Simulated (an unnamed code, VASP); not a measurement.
# LiH: VASP beside the unnamed code

Aim: how closely do two programs agree when they are given the same cell, functional and k mesh?

Program: the unnamed code. Level of theory: plane waves, with VASP 6.6.1 beside it; single point at r2SCAN and single point at PBE. Results are calculated unless marked as measured.

The database entry behind the starting cell differs from later determinations by our own check (the deuteride, about 0.2 % short), so it need not match the best structure at ambient conditions.

**1. The starting structure**

The structure is cubic, space group Fm-3m (No. 225). Conventional cell: a = 3.990 Å, b = 3.990 Å, c = 3.990 Å, α = 90.00°, β = 90.00°, γ = 90.00°. Li has 6 H at 2.00 Å nearest. Nearest to H lie 6 Li at 2.00 Å. Farther neighbours are not listed.

**2. VASP: single point, r2SCAN**

With cell and atoms fixed, the geometry can't cause a difference; cores, projectors, grids and the points listed under the comparison can.

Lines of VASP's logs that name or quote its potential files are left out.

Input file INCAR:

```
SYSTEM = LiH
PREC = Accurate
ENCUT = 410
EDIFF = 1E-06
NELM = 100
ISMEAR = 0
SIGMA = 0.05
LREAL = .FALSE.
ALGO = Normal
METAGGA = R2SCAN
LASPH = .TRUE.
NBANDS = 7
LWAVE = .FALSE.
LCHARG = .FALSE.
KPAR = 8
```

Input file POSCAR:

```
LiH
1.0
    0.0000000000      1.9951720069      1.9951720069
    1.9951720069      0.0000000000      1.9951720069
    1.9951720069      1.9951720069      0.0000000000
Li H
1 1
Direct
    0.0000000000      0.0000000000      0.0000000000
    0.5000000000      0.5000000000      0.5000000000
```

Input file KPOINTS:

```
Automatic mesh
0
Gamma
4 4 4
0 0 0
```

Potentials, in the order of the species: Li_GW and H_GW (PBE family, release 64).

Started as:

```console
$ mpirun -np 8 vasp_std
```

Numbers of over 12 decimals in the logs are rounded to 6 here.

The program printed:

```text
[banner, memory and clock lines left out]
running    8 mpi-ranks, on    1 nodes
 distrk:  each k-point on    1 cores,    8 groups
 distr:  one band on    1 cores,    1 groups

 POSCAR found type information on POSCAR LiH
 POSCAR found :  2 types and       2 ions
|                                                                             |
|           W    W    AA    RRRRR   N    N  II  N    N   GGGG   !!!           |
|           W    W   A  A   R    R  NN   N  II  NN   N  G    G  !!!           |
|           W    W  A    A  R    R  N N  N  II  N N  N  G       !!!           |
|           W WW W  AAAAAA  RRRRR   N  N N  II  N  N N  G  GGG   !            |
|           WW  WW  A    A  R   R   N   NN  II  N   NN  G    G                |
|           W    W  A    A  R    R  N    N  II  N    N   GGGG   !!!           |
|                                                                             |
|     For optimal performance we recommend to set                             |
|       NCORE = 2 up to number-of-cores-per-socket                            |
|     NCORE specifies how many cores store one orbital (NPAR=cpu/NCORE).      |
|     This setting can greatly improve the performance of VASP for DFT.       |
|     The default, NCORE=1 might be grossly inefficient on modern             |
|     multi-core architectures or massively parallel machines. Do your        |
|     Unfortunately you need to use the default for GW and RPA                |
|     calculations (for HF NCORE is supported but not extensively tested      |
|     yet).                                                                   |
|                                                                             |

|                                                                             |
|               ----> ADVICE to this user running VASP <----                  |
|                                                                             |
|     You enforced a specific xc type in the INCAR file but a different       |
|     [... a line on the potential file left out ...]
|     I HOPE YOU KNOW WHAT YOU ARE DOING!                                     |
|                                                                             |

 LDA part: xc-table for (None), standard interpolation
 POSCAR, INCAR and KPOINTS ok, starting setup
 FFT: planning ... GRIDC
 FFT: planning ... GRID_SOFT
 FFT: planning ... GRID
 WAVECAR not read
 entering main loop
       N       E                     dE             d eps       ncg     rms          rms(c)
DAV:   1    -0.567178456346E+01   -0.56718E+01   -0.14033E+03   112   0.218E+02
DAV:   2    -0.700138793294E+01   -0.13296E+01   -0.13296E+01   140   0.177E+01
DAV:   3    -0.701349165399E+01   -0.12104E-01   -0.12104E-01   140   0.169E+00
DAV:   4    -0.701352078269E+01   -0.29129E-04   -0.29129E-04   175   0.665E-02
DAV:   5    -0.701352113648E+01   -0.35379E-06   -0.35379E-06   119   0.332E-03    0.287E+00
DAV:   6    -0.676369086867E+01    0.24983E+00   -0.14399E-01   119   0.173E+00    0.155E+00
DAV:   7    -0.670597985762E+01    0.57711E-01   -0.18813E-01   112   0.186E+00    0.225E-01
DAV:   8    -0.670830458008E+01   -0.23247E-02   -0.44985E-03   126   0.429E-01    0.765E-02
DAV:   9    -0.670852856857E+01   -0.22399E-03   -0.19933E-04   112   0.812E-02    0.108E-02
DAV:  10    -0.670848681305E+01    0.41756E-04   -0.47249E-06   126   0.152E-02    0.313E-03
DAV:  11    -0.670847973141E+01    0.70816E-05   -0.14793E-06   126   0.707E-03    0.495E-04
DAV:  12    -0.670848020587E+01   -0.47445E-06   -0.85198E-09    56   0.637E-04
   1 F= -.67084802E+01 E0= -.67084802E+01  d E =-.157472E-11
```

From OUTCAR (step 2):

```text
ion  position               nearest neighbor table
   1  0.000  0.000  0.000-   2 2.00   2 2.00   2 2.00   2 2.00   2 2.00   2 2.00
   2  0.500  0.500  0.500-   1 2.00   1 2.00   1 2.00   1 2.00   1 2.00   1 2.00

  LATTYP: Found a face centered cubic cell.
 ALAT       =     3.9903440138

 Subroutine GETGRP returns: Found 48 space group operations
 (whereof 48 operations were pure point group operations)

The static configuration has the point symmetry O_h .

 Found      8 irreducible k-points:

   k-points           NKPTS =      8   k-points in BZ     NKDIM =      8   number of bands    NBANDS=      7

   dimension x,y,z NGX =    20 NGY =   20 NGZ =   20
   dimension x,y,z NGXF=    40 NGYF=   40 NGZF=   40

   ENCUT  =  410.0 eV  30.13 Ry    5.49 a.u.   4.66  4.66  4.66*2*pi/ulx,y,z

   NELECT =       2.0000    total number of electrons

 k-points in reciprocal lattice and weights: Automatic mesh
   0.00000000  0.00000000  0.00000000       0.016
   0.25000000  0.00000000  0.00000000       0.125
   0.50000000  0.00000000  0.00000000       0.062
   0.25000000  0.25000000  0.00000000       0.094
   0.50000000  0.25000000  0.00000000       0.375
  -0.25000000  0.25000000  0.00000000       0.188
   0.50000000  0.50000000  0.00000000       0.047
  -0.25000000  0.50000000  0.25000000       0.094

 average (electrostatic) potential at core
       1  -7.4027       2 -35.8954

 E-fermi :  -2.6757

 k-point     1 :       0.0000    0.0000    0.0000
  band No.  band energies     occupation
      1      -8.5011      2.00000
      2      14.7799      0.00000
      3      16.3637      0.00000
      4      16.3637      0.00000
      5      16.3637      0.00000
      6      21.1881      0.00000
    ...

 k-point     2 :       0.2500    0.0000    0.0000
  band No.  band energies     occupation
      1      -7.3701      2.00000
      2       7.6881      0.00000
      3      13.6403      0.00000
      4      15.0750      0.00000
      5      15.0750      0.00000
      6      20.5812      0.00000
    ...

 k-point     3 :       0.5000    0.0000    0.0000
  band No.  band energies     occupation
      1      -5.5444      2.00000
      2       2.6292      0.00000
      3      12.1542      0.00000
      4      15.1279      0.00000
      5      15.1279      0.00000
      6      17.1057      0.00000
    ...

  Total       -0.0258840     -0.0258840     -0.0258840      0.0000000      0.0000000     -0.0000000
  in kB       -2.6107847     -2.6107847     -2.6107847      0.0000000      0.0000000     -0.0000000
  external PRESSURE =      -2.6107847 kB  Pullay stress =       0.0000000 kB

  energy-cutoff  :      410.00
  volume of cell :       15.88
      direct lattice vectors                 reciprocal lattice vectors
     0.000000000  1.995172007  1.995172007    -0.250604960  0.250604960  0.250604960
     1.995172007  0.000000000  1.995172007     0.250604960 -0.250604960  0.250604960
     1.995172007  1.995172007  0.000000000     0.250604960  0.250604960 -0.250604960

 POSITION                                       TOTAL-FORCE (eV/Angst)
 -----------------------------------------------------------------------------------
      0.00000      0.00000      0.00000         0.000000      0.000000      0.000000
      1.99517      1.99517      1.99517        -0.000000     -0.000000     -0.000000
 -----------------------------------------------------------------------------------
    total drift:                                0.000000      0.000000      0.000000

  FREE ENERGIE OF THE ION-ELECTRON SYSTEM (eV)
  ---------------------------------------------------
  free  energy   TOTEN  =        -6.7084802059 eV

  energy  without entropy=       -6.7084802059  energy(sigma->0) =       -6.70848021

[... 3 further parts left out ...]
```

The run ends at a pressure of -0.26 GPa.

**3. The unnamed code: single point, r2SCAN**

The unnamed code runs on its default PAW (the set named soft_2) files.

The same cell, functional, mesh and smearing now go to the unnamed code, which takes its cutoff from its data sets.

Input file input.yaml:

```yaml
crystal:
  lattice:
    - [0.0, 1.9951720069, 1.9951720069]
    - [1.9951720069, 0.0, 1.9951720069]
    - [1.9951720069, 1.9951720069, 0.0]
  atoms:
    - { symbol: Li, position: [0.0, 0.0, 0.0] }
    - { symbol: H, position: [0.5, 0.5, 0.5] }
hamiltonian:
  xc: r2scan
  pseudopotentials: { kind: paw }
kpoints:
  mp_grid: { grid: [4, 4, 4] }
scf:
  occupations: { method: gaussian, width: 0.05 }
  n_extra_bands: 4
output:
  forces: true
  stress: true
  eigenvalues: true
  write_density: true
  write_potential: true
  elf: true
  volumetric_format: npy
```

Started as:

```console
$ dft run input.yaml --threads 2 --pin off --max-ram 4608MiB --backend cpu --events-out ev --progress --plain --runs-dir out
```

The program printed:

```text
scf.n_extra_bands = 4 over 2 filled bands (N_el = 4.0): the run solves 6 bands
Engine: dft, aarch64-unknown-linux-gnu
Pseudopotentials: kind: paw
Pseudopotential: Li, paw, valence charge 3, recommended cutoff 500 eV (meta_gga), Li.paw
Pseudopotential: H, paw, valence charge 1, recommended cutoff 500 eV (meta_gga), H.paw
Functional definition: r2SCAN
  parameter k0 = 0.174
  parameter k1 = 0.065
  parameter a1 = 4.9479
  exchange = r2scan_x(k0 = k0, k1 = k1, a1 = a1)
  correlation = r2scan_c
Crystal: 2 atoms, lattice volume = 15.884 Å³
Basis set: ecut = 500 eV, 411 PW (Γ), exchange–correlation on 96×96×96 points (64 copies of the dense FFT grid, shifted against one another)
Bands: 6, of which v1, the nominal top of the filled ones, is band 2 counted from 1 (1 counted from 0)
Symmetry: 48 space group operations
Space group: Fm-3m (ITA 225), of the structure as read, at distance tolerance 2.5e-5 Å
k-points: 8 of 64
Non-local potential: Li, projectors of the file, l = 0: 3, l = 1: 2, l = 2: 1
Non-local potential: H, projectors of the file, l = 0: 2, l = 1: 1
PAW form: soft (Blöchl's): semilocal exchange-correlation on the pseudo side does not see the compensation charge
PAW one-centre angular grid: Li, 302 points (default); XC on 327 of its mesh's 2665 points in the sphere
PAW one-centre angular grid: H, 302 points (default); XC on 160 Gauss nodes
Initial density: superposition of atomic densities (neutral atoms: chi_scale 0, normalization atom), corrected by the library's trained network
Initial wavefunctions: pseudopotential atomic-orbital guess
Functional: x = r2scan, c = r2scan; τ floored in thin density (d = 2e-4 eV/Å³)
SCF iter   1: F=—  HF=-221.962312 eV  |F-HF|=—  |Δ(HF+E_count)|=         —  Δρ=4.51e-3  dr2=2.61e-3  dr2_τ=2.30e-3  ethr=1.77e-3  ⟨swp⟩=5.0  Hψ=390  notcnv=0
preconditioner: auto → none  [insulator: Δε(μ)=3.330 eV  Ē_g=15.276 eV  σ=0.050 eV  W_gap=1.00  n_scr=0 (ndim 8)  ℏωp=13.2 eV  f_vac=0.000  D(μ)=0.00/eV (n_scr^D=0)  ε∞_Penn≈1.7]
SCF iter   2: F=—  HF=-222.003486 eV  |F-HF|=—  |Δ(HF+E_count)|=   4.12e-2  Δρ=3.16e-3  dr2=1.57e-3  dr2_τ=1.21e-5  ethr=6.53e-5  ⟨swp⟩=2.0  Hψ=160  notcnv=0
SCF iter   3: F=—  HF=-222.004006 eV  |F-HF|=—  |Δ(HF+E_count)|=   5.20e-4  Δρ=2.13e-3  dr2=6.80e-4  dr2_τ=1.17e-5  ethr=3.92e-5  ⟨swp⟩=2.0  Hψ=88  notcnv=0
SCF iter   4: F=—  HF=-222.004097 eV  |F-HF|=—  |Δ(HF+E_count)|=   9.10e-5  Δρ=6.50e-4  dr2=6.00e-5  dr2_τ=8.09e-7  ethr=1.70e-5  ⟨swp⟩=2.6  Hψ=67  notcnv=0
SCF iter   5: F=—  HF=-222.004098 eV  |F-HF|=—  |Δ(HF+E_count)|=   7.75e-7  Δρ=7.61e-6  dr2=2.26e-9  dr2_τ=4.32e-9  ethr=1.50e-6  ⟨swp⟩=1.9  Hψ=55  notcnv=0
SCF iter   6: F=-222.004098 eV  HF=-222.004098 eV  |F-HF|=2.63e-9  |Δ(HF+E_count)|=   6.80e-8  Δρ=6.17e-6  dr2=6.25e-9  dr2_τ=6.46e-11  ethr=5.65e-11  ⟨swp⟩=3.6  Hψ=185  notcnv=0
SCF 1 converged in 6 iterations: F = -222.004098 eV  dr2 = 6.25e-9
  greatest PAW one-centre occupation: 0.999 electrons in one spin orbital (limit 2), on the Li atom at site 0 (counted from 0), in its partial waves of l = 0
SCF converged after 6 iterations
Free energy (F): -222.004098 eV
Harris-Foulkes:  -222.004098 eV  (|F-HF|=2.63e-9)
Internal energy: -222.004098 eV  (E = F + TS)
E sigma→0 (E₀):  -222.004098 eV
Fermi energy:    2.335651 eV
--- Per-component energies (eV) ---
  E_band       = -93.672283
  E_kinetic    = 36.445218
  E_local      = -124.437297  (includes V_loc(G=0)·N_el)
  E_nonlocal   = -31.750962
  E_hartree    = 34.811679
  E_xc         = -20.174137
  E_vxc        = -28.286921  (∫ρ·V_xc dr)
  E_paw        = -22.375664  (= ΣΔE_a)
  E_vpaw       = -16.657208  (= ΣTr[D̂ρ^β])
  E_aug_tail   = -0.000447  (compensation charges beyond the density's cutoff)
  E_vtau       = 1.391973  (kinetic-family band-sum trace: ∫τ·v_τ [+ j·A + Jᵃ·Aᵃ] dr)
  E_ewald      = -94.522488
  E_smearing   = -0.000000  (= −TS)
  E_closure    = 0.000000  (closes the sum)
  Σ components = -222.004098   (vs F -222.004098, Δ=0.00e0)
--- Forces (eV/Å), atoms counted from 1 ---
  atom   1  Li    -0.00000000     0.00000000     0.00000000
  atom   2  H      0.00000000    -0.00000000    -0.00000000
  max |Σ_I F_I| component: 1.18e-30 eV/Å
--- Stress (GPa, compression-positive) ---
        0.713845      -0.000000       0.000000
       -0.000000       0.713845      -0.000000
        0.000000      -0.000000       0.713845
  P = ⅓ Tr σ = 0.7138 GPa (7.138 kbar)
--- Band table (eV; the first three rows and the last of 8) ---
  k-point 0: bands = ["-45.0603", "-5.0533", "18.2305", "19.8407", "19.8407", "19.8407"]
  k-point 1: bands = ["-45.0366", "-3.9300", "11.1418", "17.0665", "18.5497", "18.5497"]
  k-point 2: bands = ["-45.0130", "-2.1147", "6.0898", "15.5636", "18.6121", "18.6121"]
  k-point 7: bands = ["-44.9985", "0.3029", "6.5386", "6.5386", "13.3314", "19.8595"]
```

Elapsed: 0.41 s, on 2 threads of Arm Neoverse V2, shared host; peak memory 0.25 GiB; 0.67 s of CPU time.

The run ends at a pressure of 0.71 GPa.

**4. Differences**

Known differences besides the PAW data sets themselves: VASP keeps PBE cores, the unnamed code makes them for the functional; the data sets hold 4 valence electrons in the unnamed code (default PAW (the set named soft_2) files) and 2 in VASP; the cutoff is 500 eV in the unnamed code and 410 eV in VASP. Total energies have different zeros and are not compared.

Compared:

| quantity | unnamed code | VASP | difference |
| --- | --- | --- | --- |
| gap on the k mesh (eV) | 3.616 | 3.596 | +0.020 |

**5. Looking for the cause**

An all-electron run, which needs no data sets, serves as referee.

| run | difference in gap on the k mesh (eV) |
| --- | --- |
| as above | 0.020 |
| unnamed code's all-electron LAPW method | 0.024 |

The further unnamed-code run took 1.1 s on 2 threads of Arm Neoverse V2, shared host.

**6. The unnamed code: single point, PBE**

With cell and atoms fixed, the geometry can't cause a difference; cores, projectors, grids and the points listed under the comparison can. The cell compared in this pair holds 17.41 Å³, against 15.88 Å³ for the pair before.

input.yaml, the sections that differ from step 3:

```yaml
crystal:
  lattice:
    - [0.0, 2.0569171532, 2.0569171532]
    - [2.0569171532, 0.0, 2.0569171532]
    - [2.0569171532, 2.0569171532, 0.0]
  atoms:
    - { symbol: Li, position: [0.0, 0.0, 0.0] }
    - { symbol: H, position: [0.5, 0.5, 0.5] }
hamiltonian:
  xc: pbe
  pseudopotentials: { kind: paw }
output:
  forces: true
  stress: true
  eigenvalues: true
# kpoints, scf: as in step 3
```

The program printed:

```text
[...]
Crystal: 2 atoms, lattice volume = 17.405 Å³
Basis set: ecut = 420 eV, 331 PW (Γ), exchange–correlation on 40×40×40 points (8 copies of the dense FFT grid, shifted against one another)
Bands: 6, of which v1, the nominal top of the filled ones, is band 2 counted from 1 (1 counted from 0)
[... 1 set-up line as in the run before ...]
[...]
k-points: 8 of 64
[...]
Free energy (F): -221.369155 eV
[...]
Internal energy: -221.369155 eV  (E = F + TS)
E sigma→0 (E₀):  -221.369155 eV
Fermi energy:    1.867453 eV
[...]
--- Stress (GPa, compression-positive) ---
       -2.245793       0.000000      -0.000000
        0.000000      -2.245793      -0.000000
        0.000000      -0.000000      -2.245793
  P = ⅓ Tr σ = -2.2458 GPa (-22.458 kbar)
--- Band table (eV; the first three rows and the last of 8) ---
[...]
[key lines of the parts left out:]
SCF converged after 6 iterations
```

Wall time 0.67 s (2 threads); peak memory 0.23 GiB; 0.76 s of CPU time.

The run ends at a pressure of -2.25 GPa.

**7. VASP: single point, PBE**

The same cell, functional, mesh and smearing now go to VASP, with its own data sets and cutoff.

Input file INCAR:

```
SYSTEM = LiH
PREC = Accurate
ENCUT = 410
EDIFF = 1E-08
NELM = 100
ISMEAR = 0
SIGMA = 0.05
LREAL = .FALSE.
ALGO = Normal
GGA = PE
NBANDS = 7
LORBIT = 11
LWAVE = .TRUE.
LCHARG = .FALSE.
KPAR = 8
```

Input file POSCAR:

```
LiH
1.0
    0.0000000000      2.0569171532      2.0569171532
    2.0569171532      0.0000000000      2.0569171532
    2.0569171532      2.0569171532      0.0000000000
Li H
1 1
Direct
    0.0000000000      0.0000000000      0.0000000000
    0.5000000000      0.5000000000      0.5000000000
```

KPOINTS is that of step 2.

Started as:

```console
$ mpirun -np 8 vasp_std
```

The program printed:

```text
[banner, memory and clock lines left out]
running    8 mpi-ranks, on    1 nodes
[...]
[... a notice as in an earlier step ...]

 LDA part: xc-table for (Slater+PW92), standard interpolation
 POSCAR, INCAR and KPOINTS ok, starting setup
[...]
entering main loop
       N       E                     dE             d eps       ncg     rms          rms(c)
DAV:   1    -0.450441206989E+01   -0.45044E+01   -0.11387E+03   126   0.194E+02
DAV:   2    -0.629691920331E+01   -0.17925E+01   -0.17925E+01   154   0.204E+01
DAV:   3    -0.630392513454E+01   -0.70059E-02   -0.70059E-02   154   0.157E+00
DAV:   4    -0.630393122185E+01   -0.60873E-05   -0.60873E-05   168   0.372E-02
[...]
DAV:  12    -0.608780139762E+01    0.10228E-06   -0.10576E-08    98   0.653E-04    0.251E-04
DAV:  13    -0.608780144895E+01   -0.51328E-07   -0.20598E-09    56   0.178E-04    0.188E-05
DAV:  14    -0.608780144999E+01   -0.10380E-08   -0.15602E-10    56   0.740E-05
   1 F= -.60878014E+01 E0= -.60878014E+01  d E =-.172108E-12
 writing wavefunctions
```

From OUTCAR (step 7):

```text
  Total       -0.3369827     -0.3369827     -0.3369827      0.0000000     -0.0000000      0.0000000
  in kB      -31.0197107    -31.0197107    -31.0197107      0.0000000     -0.0000000      0.0000000
  external PRESSURE =     -31.0197107 kB  Pullay stress =       0.0000000 kB

 POSITION                                       TOTAL-FORCE (eV/Angst)
 -----------------------------------------------------------------------------------
      0.00000      0.00000      0.00000        -0.000000     -0.000000     -0.000000
      2.05692      2.05692      2.05692         0.000000      0.000000      0.000000
 -----------------------------------------------------------------------------------
    total drift:                                0.000000      0.000000      0.000000

  FREE ENERGIE OF THE ION-ELECTRON SYSTEM (eV)
  ---------------------------------------------------
  free  energy   TOTEN  =        -6.0878014500 eV

  energy  without entropy=       -6.0878014500  energy(sigma->0) =       -6.08780145

[... 1 part as in an earlier step ...]

[... 2 further parts left out ...]
[key lines of the parts left out:]
E-fermi :  -2.5464
```

The run ends at a pressure of -3.10 GPa.

**8. Comparison**

What differs besides the data sets and the points named for the pairs above, as far as they apply: the cutoff is 420 eV in the unnamed code and 410 eV in VASP; VASP leaves aspherical gradient terms in its spheres out (LASPH is not set), the unnamed code keeps them. Total energies have different zeros and are not compared.

The two programs side by side:

| quantity | unnamed code | VASP | difference |
| --- | --- | --- | --- |
| gap on the k mesh (eV) | 3.028 | 3.021 | +0.007 |

**9. Looking for the cause**

An all-electron run, which needs no data sets, serves as referee.

| run | difference in gap on the k mesh (eV) |
| --- | --- |
| as above | 0.0071 |
| unnamed code's all-electron LAPW method | 0.0058 |

The further unnamed-code run took 0.33 s on 2 threads of Arm Neoverse V2, shared host.

**10. Summary of results**

```json
{
  "difference in gap on the k mesh (single point, r2SCAN)": "0.020 eV",
  "difference in gap on the k mesh (single point, PBE)": "0.0071 eV"
}
```

The difference in gap on the k mesh is 0.020 eV (single point, r2SCAN), within the 0.08 eV picked in this series as the mark of a large difference. For single point, r2SCAN: no further run halves the difference in gap on the k mesh; only the unnamed code's side was varied. The all-electron run, which needs no data set, lies 0.024 eV from VASP and 0.0034 eV from the unnamed code's PAW result, so it sides with the unnamed code. For single point, PBE: no further run halves the difference in gap on the k mesh; only the unnamed code's side was varied. The all-electron run, which needs no data set, lies 0.0058 eV from VASP and 0.0013 eV from the unnamed code's PAW result, so it sides with the unnamed code. Differences of this kind measure data sets and numerical settings, not the functional's error against experiment.

[Lines on the potential files, build, host, timing and source positions are cut from VASP's logs without a mark.]

[Logs are printed without paths, hosts, clocks, repeated set-up lines and the standing remarks that a program may print on its own settings, such as how far it seeks lower states.]

[Hosts, paths, dates, database ids (printed as entryN), source tags and the programs' standing remarks are cut or masked in the printed files.]
